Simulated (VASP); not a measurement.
# Si11CO24 (a cell with a defect) in VASP: notebook

Si11CO24 (a cell with a defect) is run at these levels: PBE; tasks: single point.

All numbers are computed with VASP 6.6.1; they aren't measurements. Logs are shortened: lines on timing, memory, paths and dates and some standing lists are left out, and cuts for length are marked.

## 1. The cell of the first run

The cell holds a defect, 36 atoms: a = 7.453 Å, b = 7.453 Å, c = 10.037 Å, α = 70.32°, β = 70.32°, γ = 71.35°.

## 2. Single point, PBE

INCAR reads:

```
ALGO = Normal ; EDIFF = 1E-6
ENCUT = 520 ; GGA = PE
GGA_COMPAT = F ; ISIF = 2
ISMEAR = -1 ; LASPH = T
LCHARG = F ; LREAL = Auto
LWAVE = F ; NBANDS = 120
NELECT = 193.0 ; NELM = 120
PREC = Accurate ; SIGMA = 0.01
```

KPOINTS reads:

```
Automatic mesh
0
Gamma
  1 1 1
  0.25 0.25 0.25
```

POSCAR reads:

```
Si11CO24
1.0
   -2.5092378800      4.3461275100      5.5095130900
    5.0184757700      0.0000000000      5.5095130900
    5.0184757700      8.6922550100      0.0000000000
Si O C
11 24 1
Direct
    0.4133714279      0.9436864487      0.0197023243
    0.8969602734      0.4275237814      0.3157704006
    0.0068635463      0.0054221606      0.2574959888
    0.4994129336      0.5033668753      0.0065648662
    0.1142317948      0.5767067284      0.4677491881
    0.5991356187      0.0757947781      0.1936663820
    0.4094431039      0.8959274500      0.5245709871
    0.9138333513      0.4153192240      0.8003227148
   -0.0063315167     -0.0077404571      0.7467270924
    0.0730618514      0.5740488194      0.9774077231
    0.5789499433      0.0874993529      0.6811655956
    0.0397597156      0.4511695783      0.3992736957
    0.5755922827      0.9963900809      0.0684148746
    0.0709311970      0.8085488504      0.3827978145
    0.5504647242      0.3163784768      0.1433903359
    0.1926056587      0.0266143315      0.1134414364
    0.6622405297      0.5237394765      0.3810475414
    0.3531713215      0.4826736276      0.4505288397
    0.8237019996      0.9901389043      0.2102308678
    0.4599844056      0.7049632244      0.0532570858
    0.9381414496      0.1952137752      0.3259580702
    0.4460961324     -0.0031816152      0.3489331785
    0.9436008561      0.5582241551      0.1467004353
    0.0199603539      0.4301109010      0.9125448522
    0.5505825976      0.9628071943      0.5855173562
    0.0252230841      0.8017896206      0.8841130899
    0.5494238494      0.3271008343      0.6096162467
    0.1826425968     -0.0216059261      0.6059008197
    0.6773403831      0.4965941548      0.8569938198
    0.3055700394      0.4952582741      0.9703574568
    0.8033640474      1.0037595715      0.6964268336
    0.4409345639      0.6536183254      0.5661581216
    0.9645304441      0.1871635579      0.7982412099
    0.4283764944      0.0494976491      0.8451948066
    0.9935870358      0.5539629818      0.6389129101
    0.5015278828      0.4962069734      0.5013101275
```

Potentials or basis: VASP PAW PBE potentials, release 64 (Si, O, C).

Command:

```sh
cat potpaw_PBE.64/Si/POTCAR potpaw_PBE.64/O/POTCAR potpaw_PBE.64/C/POTCAR > POTCAR
mpirun -np 1 vasp_std > vasp.out
```

OUTCAR:

```text
EDIFF = 1E-6
   ENCUT = 520
   GGA = PE
   ISIF = 2
   ISMEAR = -1
   LASPH = T
   LREAL = Auto
   NELECT = 193.0
   NELM = 120
   PREC = Accurate

 ion  position               nearest neighbor table
   1  0.413  0.944  0.020-  16 1.63  20 1.64  13 1.64  34 1.64   6 3.10  11 3.13
   2  0.897  0.428  0.316-  23 1.63  21 1.63  12 1.64  17 1.66  10 3.14
   3  0.007  0.005  0.257-  16 1.63  19 1.63  14 1.64  21 1.64
   4  0.499  0.503  0.007-  30 1.63  20 1.63  29 1.64  15 1.64   8 3.09   6 3.10  10 3.15
   5  0.114  0.577  0.468-  35 1.63  14 1.63  12 1.64  18 1.66   8 3.15
   6  0.599  0.076  0.194-  19 1.63  13 1.64  22 1.64  15 1.64   1 3.10   4 3.10   7 3.14
   7  0.409  0.896  0.525-  28 1.63  22 1.63  25 1.64  32 1.67   6 3.14
   8  0.914  0.415  0.800-  33 1.63  24 1.63  35 1.63  29 1.63   4 3.09  10 3.11   5 3.15
   9  0.994  0.992  0.747-  31 1.63  33 1.63  28 1.63  26 1.63
  10  0.073  0.574  0.977-  24 1.63  30 1.63  26 1.63  23 1.63   8 3.11   2 3.14   4 3.15
  11  0.579  0.087  0.681-  31 1.63  25 1.64  34 1.64  27 1.66   1 3.13
  12  0.040  0.451  0.399-   5 1.64   2 1.64
  13  0.576  0.996  0.068-   6 1.64   1 1.64
  14  0.071  0.809  0.383-   5 1.63   3 1.64
  15  0.550  0.316  0.143-   4 1.64   6 1.64
  16  0.193  0.027  0.113-   3 1.63   1 1.63
  17  0.662  0.524  0.381-  36 1.40   2 1.66
[... 16 lines left out ...]
  34  0.428  0.049  0.845-  11 1.64   1 1.64
  35  0.994  0.554  0.639-   5 1.63   8 1.63
  36  0.502  0.496  0.501-  27 1.40  17 1.40  18 1.41  32 1.41

  LATTYP: Found a base centered monoclinic cell.
 ALAT       =    12.1080154062
 B/A-ratio  =     0.7178926287
 C/A-ratio  =     0.8289510050
 COS(beta)  =    -0.4144755031

  Lattice vectors:

 A1 = (   2.5092378800,  -4.3461275100,  -5.5095130900)
 A2 = (  -5.0184757700,   0.0000000000,  -5.5095130900)
 A3 = (   5.0184757700,   8.6922550100,   0.0000000000)

Analysis of symmetry for initial positions (statically):
=====================================================================
 Subroutine PRICEL returns:
 Original cell was already a primitive cell.

 Routine SETGRP: Setting up the symmetry group for a
 base centered monoclinic supercell.

 Subroutine GETGRP returns: Found  1 space group operations
 (whereof  1 operations were pure point group operations)
 out of a pool of  4 trial point group operations.

The static configuration has the point symmetry C_1 .

Analysis of symmetry for dynamics (positions and initial velocities):
=====================================================================
 Subroutine PRICEL returns:
 Original cell was already a primitive cell.

 Routine SETGRP: Setting up the symmetry group for a
 base centered monoclinic supercell.

 Subroutine GETGRP returns: Found  1 space group operations
 (whereof  1 operations were pure point group operations)
 out of a pool of  4 trial point group operations.

The dynamic configuration has the point symmetry C_1 .

 Subroutine INISYM returns: Found  1 space group operations
 (whereof  1 operations are pure point group operations),
 and found     1 'primitive' translations

----------------------------------------------------------------------------------------

                                     Primitive cell

  volume of cell :     480.6705

  direct lattice vectors                    reciprocal lattice vectors
    -2.509237880  4.346127510  5.509513090    -0.099631845  0.057522473  0.090752121
     5.018475770  0.000000000  5.509513090     0.099631845 -0.057522473  0.090752121
     5.018475770  8.692255010  0.000000000     0.049815923  0.086283709 -0.045376061

  length of vectors
     7.452505187  7.452505186 10.036951540     0.146530839  0.146530839  0.109478269

  position of ions in fractional coordinates (direct lattice)
     0.413371428  0.943686449  0.019702324
     0.896960273  0.427523781  0.315770401
     0.006863546  0.005422161  0.257495989
     0.499412934  0.503366875  0.006564866
     0.114231795  0.576706728  0.467749188
     0.599135619  0.075794778  0.193666382
[... 28 lines left out ...]
     0.993587036  0.553962982  0.638912910
     0.501527883  0.496206973  0.501310127

  ion indices of the primitive-cell ions
   primitive index   ion index
                 1           1
                 2           2
                 3           3
                 4           4
                 5           5
                 6           6
[... 28 lines left out ...]
                35          35
                36          36

----------------------------------------------------------------------------------------

 KPOINTS: Automatic mesh

Automatic generation of k-mesh.
 Grid dimensions read from file:
 generate k-points for:    1    1    1

 Generating k-lattice:

  Cartesian coordinates                     Fractional coordinates (reciprocal lattice)
    -0.099631845  0.057522473  0.090752121     1.000000000  0.000000000  0.000000000
     0.099631845 -0.057522473  0.090752121     0.000000000  1.000000000  0.000000000
     0.049815923  0.086283709 -0.045376061     0.000000000  0.000000000  1.000000000

  Length of vectors
     0.146530839  0.146530839  0.109478269

  Shift w.r.t. Gamma in fractional coordinates (k-lattice)
     0.250000000  0.250000000  0.250000000

 Subroutine IBZKPT returns following result:
 ===========================================

 Found      1 irreducible k-points:

 Following reciprocal coordinates:
            Coordinates               Weight
  0.250000  0.250000  0.250000      2.000000
   k-points           NKPTS =      1   k-points in BZ     NKDIM =      1   number of bands    NBANDS=    120
   number of dos      NEDOS =    301   number of ions     NIONS =     36
   total plane-waves  NPLWV = 250880
   dimension x,y,z NGX =    56 NGY =   56 NGZ =   80
   dimension x,y,z NGXF=   112 NGYF=  112 NGZF=  160
   ions per type =              11  24   1
   NGX,Y,Z   is equivalent  to a cutoff of  12.49, 12.49, 13.25 a.u.
   NGXF,Y,Z  is equivalent  to a cutoff of  24.98, 24.98, 26.50 a.u.
 SYSTEM =  unknown system
   PREC   = accura    normal or accurate (medium, high low for compatibility)
   ISTART =      0    job   : 0-new  1-cont  2-samecut
   ICHARG =      2    charge: 1-file 2-atom 10-const
   ISPIN  =      1    spin polarized calculation?
   LNONCOLLINEAR =      F non collinear calculations
   LSORBIT =      F    spin-orbit coupling
   LASPH  =      T    aspherical Exc in radial PAW
   ENCUT  =  520.0 eV  38.22 Ry    6.18 a.u.  13.86 13.86 18.66*2*pi/ulx,y,z
   NELM   =    120;   NELMIN=  2; NELMDL= -5     # of ELM steps
   EDIFF  = 0.1E-05   stopping-criterion for ELM
   LREAL  =      T    real-space projection
   EDIFFG = 0.1E-04   stopping-criterion for IOM
   NSW    =      0    number of steps for IOM
   IBRION =     -1    ionic relax: 0-MD 1-quasi-New 2-CG
   NFREE  =      0    steps in history (QN), initial steepest desc. (CG)
   ISIF   =      2    stress and relaxation
   ISYM   =      2    0-nonsym 1-usesym 2-fastsym
   POTIM  = 0.5000    time-step for ionic-motion
   TEBEG  =    0.0;   TEEND  =   0.0 temperature during run
   PSTRESS=    0.0 pullay stress
   NELECT =     193.0000    total number of electrons
   NUPDOWN=      -1.0000    fix difference up-down
   EMIN   =  10.00;   EMAX   =-10.00  energy-range for DOS
   EFERMI =   0.00;   METHOD = LEGACY
   ISMEAR =    -1;   SIGMA  =   0.01  broadening in eV -4-tet -1-fermi 0-gaus
   EFERMI_NEDOS =   21; number of points for ismear=-14 and -15
   IALGO  =     38    algorithm
   IMIX   =      4    mixing-type and parameters
     AMIX     =   0.40;   BMIX     =  1.00
     AMIX_MAG =   1.60;   BMIX_MAG =  1.00
  volume/ion in A,a.u.               =      13.35        90.10
  Fermi-wavevector in a.u.,A,eV,Ry     =   1.207753  2.282322 19.846371  1.458667
  Thomas-Fermi vector in A             =   2.343381
   LORBIT       =      0    0 simple, 1 ext, 2 COOP (PROOUT), +10 PAW based schemes
   GGA     = PE    functional components
   LHFCALC =     F    Hartree Fock is set to
   AEXX    =    0.0000 exact exchange contribution
   IVDW    =     0    specifies the selected vdW correction
   LEPSILON=     F    determine dielectric tensor
   LRPA    =     F    only Hartree local field effects (RPA)
 non-spin polarized calculation
  energy-cutoff  :      520.00
  volume of cell :      480.67
 maximum number of plane-waves:     12926
 NGX is ok and might be reduce to    56
   NGX = 27   NGY = 27   NGZ = 37

 number of electron     193.0000008 magnetization

 Free energy of the ion-electron system (eV)
  ---------------------------------------------------
  ext. energy  EPLUGINS =         0.00000000
  ---------------------------------------------------
  free energy    TOTEN  =      -275.22450773 eV

  energy without entropy =     -275.21064479  energy(sigma->0) =     -275.21757626

 E-fermi :   6.4571     XC(G=0):  -8.9336

 val. band max:        0.5879047309   @ k =   0.2500   0.2500   0.2500
 cond. band min:       6.4570862198   @ k =   0.2500   0.2500   0.2500
 fundamental gap:      5.8691814889
 Fermi energy:         6.4570862198

 k-point     1 :       0.2500    0.2500    0.2500
  band No.  band energies     occupation
      1     -20.7511      2.00000
      2     -18.5319      2.00000
      3     -18.2778      2.00000
      4     -18.1939      2.00000
      5     -18.0905      2.00000
      6     -18.0400      2.00000
[... 100 lines left out ...]
    107       9.3147      0.00000
    108       9.4532      0.00000
 [bands above 108 left out]

------------------------ aborting loop because EDIFF is reached ----------------------------------------

  FORCE on cell =-STRESS in cart. coord.  units (eV):
  Direction    XX          YY          ZZ          XY          YZ          ZX
  --------------------------------------------------------------------------------------
  -------------------------------------------------------------------------------------
  Total        3.9559109      5.5931609      3.3542366      1.4534092      0.5457071     -1.4859663
  in kB       13.1858939     18.6431970     11.1803852      4.8445227      1.8189580     -4.9530424
  external PRESSURE =      14.3364920 kB  Pullay stress =       0.0000000 kB

 VOLUME and BASIS-vectors are now :
 -----------------------------------------------------------------------------
  energy-cutoff  :      520.00
  volume of cell :      480.67
      direct lattice vectors                 reciprocal lattice vectors
    -2.509237880  4.346127510  5.509513090    -0.099631845  0.057522473  0.090752121
     5.018475770  0.000000000  5.509513090     0.099631845 -0.057522473  0.090752121
     5.018475770  8.692255010  0.000000000     0.049815923  0.086283709 -0.045376061

 POSITION                                       TOTAL-FORCE (eV/Angst)
 -----------------------------------------------------------------------------------
      3.79750      1.96782      7.47673         0.006364     -0.013748     -0.000311
      1.47952      6.64306      7.29726         0.022771     -0.000137     -0.006005
      1.30223      2.26805      0.06769         0.003165      0.013137     -0.002591
      1.30593      2.22758      5.52483         0.006133      0.000965     -0.001392
      4.95494      4.56226      3.80673        -0.014476     -0.001113      0.005009
     -0.15109      4.28732      3.71854        -0.014651      0.007966     -0.000880
[... 28 lines left out ...]
      3.49327      9.87185      8.52625        -0.006789      0.006992     -0.005480
      3.74756      6.53722      5.49703        -0.000460      0.010816      0.001789
 -----------------------------------------------------------------------------------
    total drift:                               -0.019112      0.013627      0.003328

  FREE ENERGIE OF THE ION-ELECTRON SYSTEM (eV)
  ---------------------------------------------------
  free  energy   TOTEN  =      -275.2245077296 eV

  energy  without entropy=     -275.2106447860  energy(sigma->0) =     -275.21757626
```

Run time: 5.7 min. Hardware: 1 thread of Intel Xeon 8259CL, shared host; peak memory 0.5 GiB.

What came out:

- Free energy: -275.2245 eV
- Largest force: 0.102 eV/Å

Forces in eV/Å, atoms in the order of the input:
```
Si   0.006 -0.014  0.000
Si   0.023  0.000 -0.006
Si   0.003  0.013 -0.003
Si   0.006  0.001 -0.001
Si  -0.014 -0.001  0.005
Si  -0.015  0.008 -0.001
Si   0.001  0.003 -0.016
Si  -0.015 -0.003 -0.002
Si   0.004  0.002 -0.001
Si   0.012  0.003  0.001
Si  -0.003 -0.005  0.015
O    0.006 -0.008  0.001
O    0.001  0.000  0.001
O   -0.002 -0.011  0.002
O   -0.005 -0.003 -0.002
O    0.000  0.007 -0.004
O   -0.068 -0.005  0.076
O    0.020 -0.072 -0.064
O    0.005  0.002  0.001
O    0.004 -0.011  0.001
O   -0.004 -0.007 -0.002
O   -0.005 -0.001  0.006
O   -0.010  0.000  0.004
O    0.007 -0.006  0.003
O    0.008  0.001 -0.002
O   -0.011 -0.003 -0.003
O   -0.040  0.064 -0.058
O    0.000  0.013 -0.001
O   -0.002  0.002  0.000
O    0.003  0.006  0.001
O    0.009  0.009  0.004
O    0.087  0.006  0.047
O    0.003 -0.011  0.005
O   -0.007  0.003 -0.003
O   -0.007  0.007 -0.005
C    0.000  0.011  0.002
```

Levels at points of the mesh, in eV from the Fermi level:
```
           k point  band 92  band 93  band 94  band 95  band 96  band 97  band 98  band 99  band 100  band 101
(0.25, 0.25, 0.25)    -6.23    -6.14    -6.06    -5.98    -5.87     0.00     1.55     1.79      2.10      2.21
```

Caveat: the k points lie up to 0.92 Å⁻¹ apart, too coarse for converged energies and pressures of a metal; the cell carries a net charge on a neutralising background, which shifts energy and pressure; the cell is charged against a uniform background, so pressure and absolute levels hang on convention; an odd number of electrons without spin polarisation forces a metal; a magnetic or distorted state may lie lower.

[end of part 1 of 2]
